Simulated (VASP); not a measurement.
# ErC2 (I4/mmm) in VASP: single point with PBE

Aim: the single point of ErC2 with PBE.

Program: VASP 6.6.1. These are calculated values, not measurements. Logs are shortened: lines on timing, memory, paths and dates and some standing lists are left out, and cuts for length are marked.

## 1. Starting point

The structure is tetragonal, space group I4/mmm (No. 139). Conventional cell: a = 3.626 Å, b = 3.626 Å, c = 6.148 Å, α = 90.00°, β = 90.00°, γ = 90.00°. Around Er (site symmetry 4/mmm) lie 10 C at 2.42 to 2.65 Å. C (site symmetry 4mm) is surrounded by 1 C at 1.31 Å.

The cell comes from a database or a generator and needn't be the stable form of this composition.

## 2. Single point, PBE, collinear spin, ferromagnetic start

INCAR

```
ALGO = Normal
EDIFF = 1E-6
ENCUT = 520
GGA = PE
ISIF = 2
ISMEAR = -1
ISPIN = 2
LASPH = T
LCHARG = T
LELF = T
LMAXMIX = 6
LORBIT = 11
LREAL = F
LVHAR = T
LWAVE = F
MAGMOM = 4.5 0 0
NBANDS = 26
NELM = 120
PREC = Accurate
SIGMA = 0.05
```

KPOINTS

```
k-points
0
Gamma
  10 10 10
```

POSCAR

```
ErC2
1.0
   -1.8128580000      1.8128580000      3.0740880000
    1.8128580000     -1.8128580000      3.0740880000
    1.8128580000      1.8128580000     -3.0740880000
Er C
1 2
Direct
    0.0000000000      0.0000000000      0.0000000000
    0.3938530000      0.3938530000      0.0000000000
    0.6061470000      0.6061470000      0.0000000000
```

Potentials or basis: VASP PAW PBE potentials, release 64 (Er, C).

Command:

```sh
> cat potpaw_PBE.64/Er/POTCAR potpaw_PBE.64/C/POTCAR > POTCAR
> mpirun -np 1 vasp_std > vasp.out
```

OUTCAR:

```text
EDIFF = 1E-6
   ENCUT = 520
   GGA = PE
   ISIF = 2
   ISMEAR = -1
   ISPIN = 2
   LASPH = T
   LORBIT = 11
   LREAL = F
   NELM = 120
   PREC = Accurate

 ion  position               nearest neighbor table
   1  0.000  0.000  0.000-   2 2.42   3 2.42   3 2.65   2 2.65   3 2.65   3 2.65   3 2.65   2 2.65
                             2 2.65   2 2.65
   2  0.394  0.394  0.000-   3 1.31   1 2.42   1 2.65   1 2.65   1 2.65   1 2.65
   3  0.606  0.606  0.000-   2 1.31   1 2.42   1 2.65   1 2.65   1 2.65   1 2.65

  LATTYP: Found a body centered tetragonal cell.
 ALAT       =     3.6257160000
 C/A-ratio  =     1.6957136190

  Lattice vectors:

 A1 = (  -1.8128580000,   1.8128580000,   3.0740880000)
 A2 = (   1.8128580000,  -1.8128580000,   3.0740880000)
 A3 = (   1.8128580000,   1.8128580000,  -3.0740880000)

Analysis of symmetry for initial positions (statically):
=====================================================================
 Subroutine PRICEL returns:
 Original cell was already a primitive cell.

 Routine SETGRP: Setting up the symmetry group for a
 body centered tetragonal supercell.

 Subroutine GETGRP returns: Found 16 space group operations
 (whereof 16 operations were pure point group operations)
 out of a pool of 16 trial point group operations.

The static configuration has the point symmetry D_4h.

Analysis of symmetry for dynamics (positions and initial velocities):
=====================================================================
 Subroutine PRICEL returns:
 Original cell was already a primitive cell.

 Routine SETGRP: Setting up the symmetry group for a
 body centered tetragonal supercell.

 Subroutine GETGRP returns: Found 16 space group operations
 (whereof 16 operations were pure point group operations)
 out of a pool of 16 trial point group operations.

The dynamic configuration has the point symmetry D_4h.

Analysis of structural, dynamic, and magnetic symmetry:
=====================================================================
 Subroutine PRICEL returns:
 Original cell was already a primitive cell.

 Routine SETGRP: Setting up the symmetry group for a
 body centered tetragonal supercell.

 Subroutine GETGRP returns: Found 16 space group operations
 (whereof 16 operations were pure point group operations)
 out of a pool of 16 trial point group operations.

The overall configuration has the point symmetry D_4h.

 Subroutine INISYM returns: Found 16 space group operations
 (whereof 16 operations are pure point group operations),
 and found     1 'primitive' translations

----------------------------------------------------------------------------------------

                                     Primitive cell

  volume of cell :      40.4114

  direct lattice vectors                    reciprocal lattice vectors
    -1.812858000  1.812858000  3.074088000     0.000000000  0.275807592  0.162649866
     1.812858000 -1.812858000  3.074088000     0.275807592  0.000000000  0.162649866
     1.812858000  1.812858000 -3.074088000     0.275807592  0.275807592  0.000000000

  length of vectors
     4.002864635  4.002864635  4.002864635     0.320194951  0.320194951  0.390050838

  position of ions in fractional coordinates (direct lattice)
     0.000000000  0.000000000  0.000000000
     0.393853000  0.393853000  0.000000000
     0.606147000  0.606147000  0.000000000

  ion indices of the primitive-cell ions
   primitive index   ion index
                 1           1
                 2           2
                 3           3

----------------------------------------------------------------------------------------

 KPOINTS: k-points

Automatic generation of k-mesh.
 Grid dimensions read from file:
 generate k-points for:   10   10   10

 Generating k-lattice:

  Cartesian coordinates                     Fractional coordinates (reciprocal lattice)
     0.000000000  0.027580759  0.016264987     0.100000000  0.000000000  0.000000000
     0.027580759  0.000000000  0.016264987     0.000000000  0.100000000  0.000000000
     0.027580759  0.027580759  0.000000000     0.000000000  0.000000000  0.100000000

  Length of vectors
     0.032019495  0.032019495  0.039005084

  Shift w.r.t. Gamma in fractional coordinates (k-lattice)
     0.000000000  0.000000000  0.000000000

 Subroutine IBZKPT returns following result:
 ===========================================

 Found    102 irreducible k-points:

 Following reciprocal coordinates:
            Coordinates               Weight
  0.000000  0.000000  0.000000      1.000000
  0.100000  0.000000  0.000000      8.000000
  0.200000  0.000000  0.000000      8.000000
  0.300000 -0.000000  0.000000      8.000000
  0.400000 -0.000000  0.000000      8.000000
  0.500000 -0.000000  0.000000      4.000000
[... 16 lines left out ...]
  0.300000  0.300000  0.000000      8.000000
  0.400000  0.300000  0.000000     16.000000
 [... further k-points ...]
   k-points           NKPTS =    102   k-points in BZ     NKDIM =    102   number of bands    NBANDS=     26
   number of dos      NEDOS =    301   number of ions     NIONS =      3
   total plane-waves  NPLWV =  27000
   dimension x,y,z NGX =    30 NGY =   30 NGZ =   30
   dimension x,y,z NGXF=    60 NGYF=   60 NGZF=   60
   ions per type =               1   2
   NGX,Y,Z   is equivalent  to a cutoff of  12.46, 12.46, 12.46 a.u.
   NGXF,Y,Z  is equivalent  to a cutoff of  24.92, 24.92, 24.92 a.u.
 SYSTEM =  unknown system
   PREC   = accura    normal or accurate (medium, high low for compatibility)
   ISTART =      0    job   : 0-new  1-cont  2-samecut
   ICHARG =      2    charge: 1-file 2-atom 10-const
   ISPIN  =      2    spin polarized calculation?
   LNONCOLLINEAR =      F non collinear calculations
   LSORBIT =      F    spin-orbit coupling
   LASPH  =      T    aspherical Exc in radial PAW
   ENCUT  =  520.0 eV  38.22 Ry    6.18 a.u.   7.44  7.44  7.44*2*pi/ulx,y,z
   NELM   =    120;   NELMIN=  2; NELMDL= -5     # of ELM steps
   EDIFF  = 0.1E-05   stopping-criterion for ELM
   LREAL  =      F    real-space projection
   EDIFFG = 0.1E-04   stopping-criterion for IOM
   NSW    =      0    number of steps for IOM
   IBRION =     -1    ionic relax: 0-MD 1-quasi-New 2-CG
   NFREE  =      0    steps in history (QN), initial steepest desc. (CG)
   ISIF   =      2    stress and relaxation
   ISYM   =      2    0-nonsym 1-usesym 2-fastsym
   POTIM  = 0.5000    time-step for ionic-motion
   TEBEG  =    0.0;   TEEND  =   0.0 temperature during run
   PSTRESS=    0.0 pullay stress
   NELECT =      30.0000    total number of electrons
   NUPDOWN=      -1.0000    fix difference up-down
   EMIN   =  10.00;   EMAX   =-10.00  energy-range for DOS
   EFERMI =   0.00;   METHOD = LEGACY
   ISMEAR =    -1;   SIGMA  =   0.05  broadening in eV -4-tet -1-fermi 0-gaus
   EFERMI_NEDOS =   21; number of points for ismear=-14 and -15
   IALGO  =     38    algorithm
   IMIX   =      4    mixing-type and parameters
     AMIX     =   0.40;   BMIX     =  1.00
     AMIX_MAG =   1.60;   BMIX_MAG =  1.00
  volume/ion in A,a.u.               =      13.47        90.90
  Fermi-wavevector in a.u.,A,eV,Ry     =   1.482338  2.801213 29.896442  2.197326
  Thomas-Fermi vector in A             =   2.596137
   LORBIT       =     11    0 simple, 1 ext, 2 COOP (PROOUT), +10 PAW based schemes
   GGA     = PE    functional components
   LHFCALC =     F    Hartree Fock is set to
   AEXX    =    0.0000 exact exchange contribution
   IVDW    =     0    specifies the selected vdW correction
   LEPSILON=     F    determine dielectric tensor
   LRPA    =     F    only Hartree local field effects (RPA)
 spin polarized calculation
  energy-cutoff  :      520.00
  volume of cell :       40.41
 maximum number of plane-waves:      1103
 NGX is ok and might be reduce to    30
   NGX = 15   NGY = 15   NGZ = 15

 number of electron      30.0000001 magnetization       2.5289659

 Free energy of the ion-electron system (eV)
  ---------------------------------------------------
  ext. energy  EPLUGINS =         0.00000000
  ---------------------------------------------------
  free energy    TOTEN  =       -24.04812814 eV

  energy without entropy =      -24.00392333  energy(sigma->0) =      -24.02602573

 E-fermi :   4.0455     XC(G=0): -11.2958

 val. band max:        4.0452959685   @ k =  -0.2000   0.3000   0.1000
 cond. band min:       4.0460173443   @ k =  -0.1000  -0.3000   0.1000
 fundamental gap:      0.0007213758
 Fermi energy:         4.0454861492

 spin component 1

 k-point     1 :       0.0000    0.0000    0.0000
  band No.  band energies     occupation
      1     -45.2872      1.00000
      2     -19.2455      1.00000
      3     -19.2455      1.00000
      4     -19.0768      1.00000
      5     -11.2782      1.00000
      6      -1.4688      1.00000
[... 18 lines left out ...]
     25      14.6631      0.00000
     26      16.4188      0.00000
[... 644 lines left out ...]
      4     -19.1820      1.00000
      5     -10.5490      1.00000
      6      -2.5249      1.00000
[... 18 lines left out ...]
     25      14.7909      0.00000
     26      16.4921      0.00000

 [... further k-points ...]

 spin component 2

 k-point     1 :       0.0000    0.0000    0.0000
  band No.  band energies     occupation
      1     -44.1467      1.00000
      2     -18.4480      1.00000
      3     -18.4480      1.00000
      4     -18.2850      1.00000
      5     -11.2778      1.00000
      6      -1.4516      1.00000
[... 18 lines left out ...]
     25      14.7927      0.00000
     26      16.5587      0.00000
[... 644 lines left out ...]
      4     -18.4030      1.00000
      5     -10.5320      1.00000
      6      -2.5154      1.00000
[... 18 lines left out ...]
     25      14.9115      0.00000
     26      16.6062      0.00000

 [... further k-points ...]

------------------------ aborting loop because EDIFF is reached ----------------------------------------

  FORCE on cell =-STRESS in cart. coord.  units (eV):
  Direction    XX          YY          ZZ          XY          YZ          ZX
  --------------------------------------------------------------------------------------
  -------------------------------------------------------------------------------------
  Total        1.0767197      1.0767197      0.3288410      0.0000000      0.0000000      0.0000000
  in kB       42.6883505     42.6883505     13.0374501      0.0000000      0.0000000      0.0000000
  external PRESSURE =      32.8047171 kB  Pullay stress =       0.0000000 kB

 VOLUME and BASIS-vectors are now :
 -----------------------------------------------------------------------------
  energy-cutoff  :      520.00
  volume of cell :       40.41
      direct lattice vectors                 reciprocal lattice vectors
    -1.812858000  1.812858000  3.074088000     0.000000000  0.275807592  0.162649866
     1.812858000 -1.812858000  3.074088000     0.275807592  0.000000000  0.162649866
     1.812858000  1.812858000 -3.074088000     0.275807592  0.275807592  0.000000000

 POSITION                                       TOTAL-FORCE (eV/Angst)
 -----------------------------------------------------------------------------------
      0.00000      0.00000      0.00000         0.000000      0.000000      0.000000
      0.00000      0.00000      2.42148        -0.000000     -0.000000      0.901348
      0.00000      0.00000      3.72670         0.000000      0.000000     -0.901348
 -----------------------------------------------------------------------------------
    total drift:                                0.000000      0.000000      0.000000

  FREE ENERGIE OF THE ION-ELECTRON SYSTEM (eV)
  ---------------------------------------------------
  free  energy   TOTEN  =       -24.0481281402 eV

  energy  without entropy=      -24.0039233293  energy(sigma->0) =      -24.02602573

 total charge

# of ion       s       p       d       f       tot
--------------------------------------------------
    1        2.060   5.828   0.458  11.250  19.597
    2        0.922   1.582   0.000   0.000   2.504
    3        0.922   1.582   0.000   0.000   2.504
--------------------------------------------------
tot          3.904   8.992   0.458  11.250  24.605

 magnetization (x)

# of ion       s       p       d       f       tot
--------------------------------------------------
    1        0.000  -0.021   0.013   2.564   2.556
    2       -0.001  -0.007   0.000   0.000  -0.008
    3       -0.001  -0.007   0.000   0.000  -0.008
--------------------------------------------------
tot         -0.002  -0.035   0.013   2.564   2.540
```

It took 9.6 min on 1 thread of Intel Xeon 6975P-C (Granite Rapids), shared host; peak memory 0.33 GiB.

What came out:

* Free energy: -24.0481 eV
* Pressure: 3.3 GPa
* Largest force: 0.901 eV/Å
* Band gap on the k mesh: none (metal or under the smearing width)
* Net moment: 2.53 μB per cell
* Site moments: Er +2.56; C -0.01 μB
* Valence electrons inside the program's atomic spheres: Er 19.60; C 2.50

Forces on the atoms (eV/Å):
```
Er   0.000  0.000  0.000
C    0.000  0.000  0.901
C    0.000  0.000 -0.901
```

Stress tensor (GPa, compression positive):
```
4.27 0.00 0.00
0.00 4.27 0.00
0.00 0.00 1.30
```

Caveat: the magnetic or orbital state may not be the lowest; spin-orbit coupling is left out, which moves the levels of the heavy elements; without U or exact exchange the f levels are misplaced, which can shift volumes.

## 3. The reference run

An earlier run on the cell as given: functional PBE; potentials or basis VASP PAW PBE potentials, release 64 (Er, C); cutoff 520 eV; k mesh 10 × 10 × 10; occupations fermi-dirac, width 0.05 eV; collinear spin, ferromagnetic start; starting moments [3.0, 0.0, 0.0] μB.

* Pressure: 2.9 GPa
* Largest force: 0.903 eV/Å
* Band gap on the k mesh: none (metal or under the smearing width)
* Net moment: 2.50 μB per cell
* Site moments: Er +2.53; C -0.01 μB
* Valence electrons inside the program's atomic spheres: Er 19.61; C 2.50
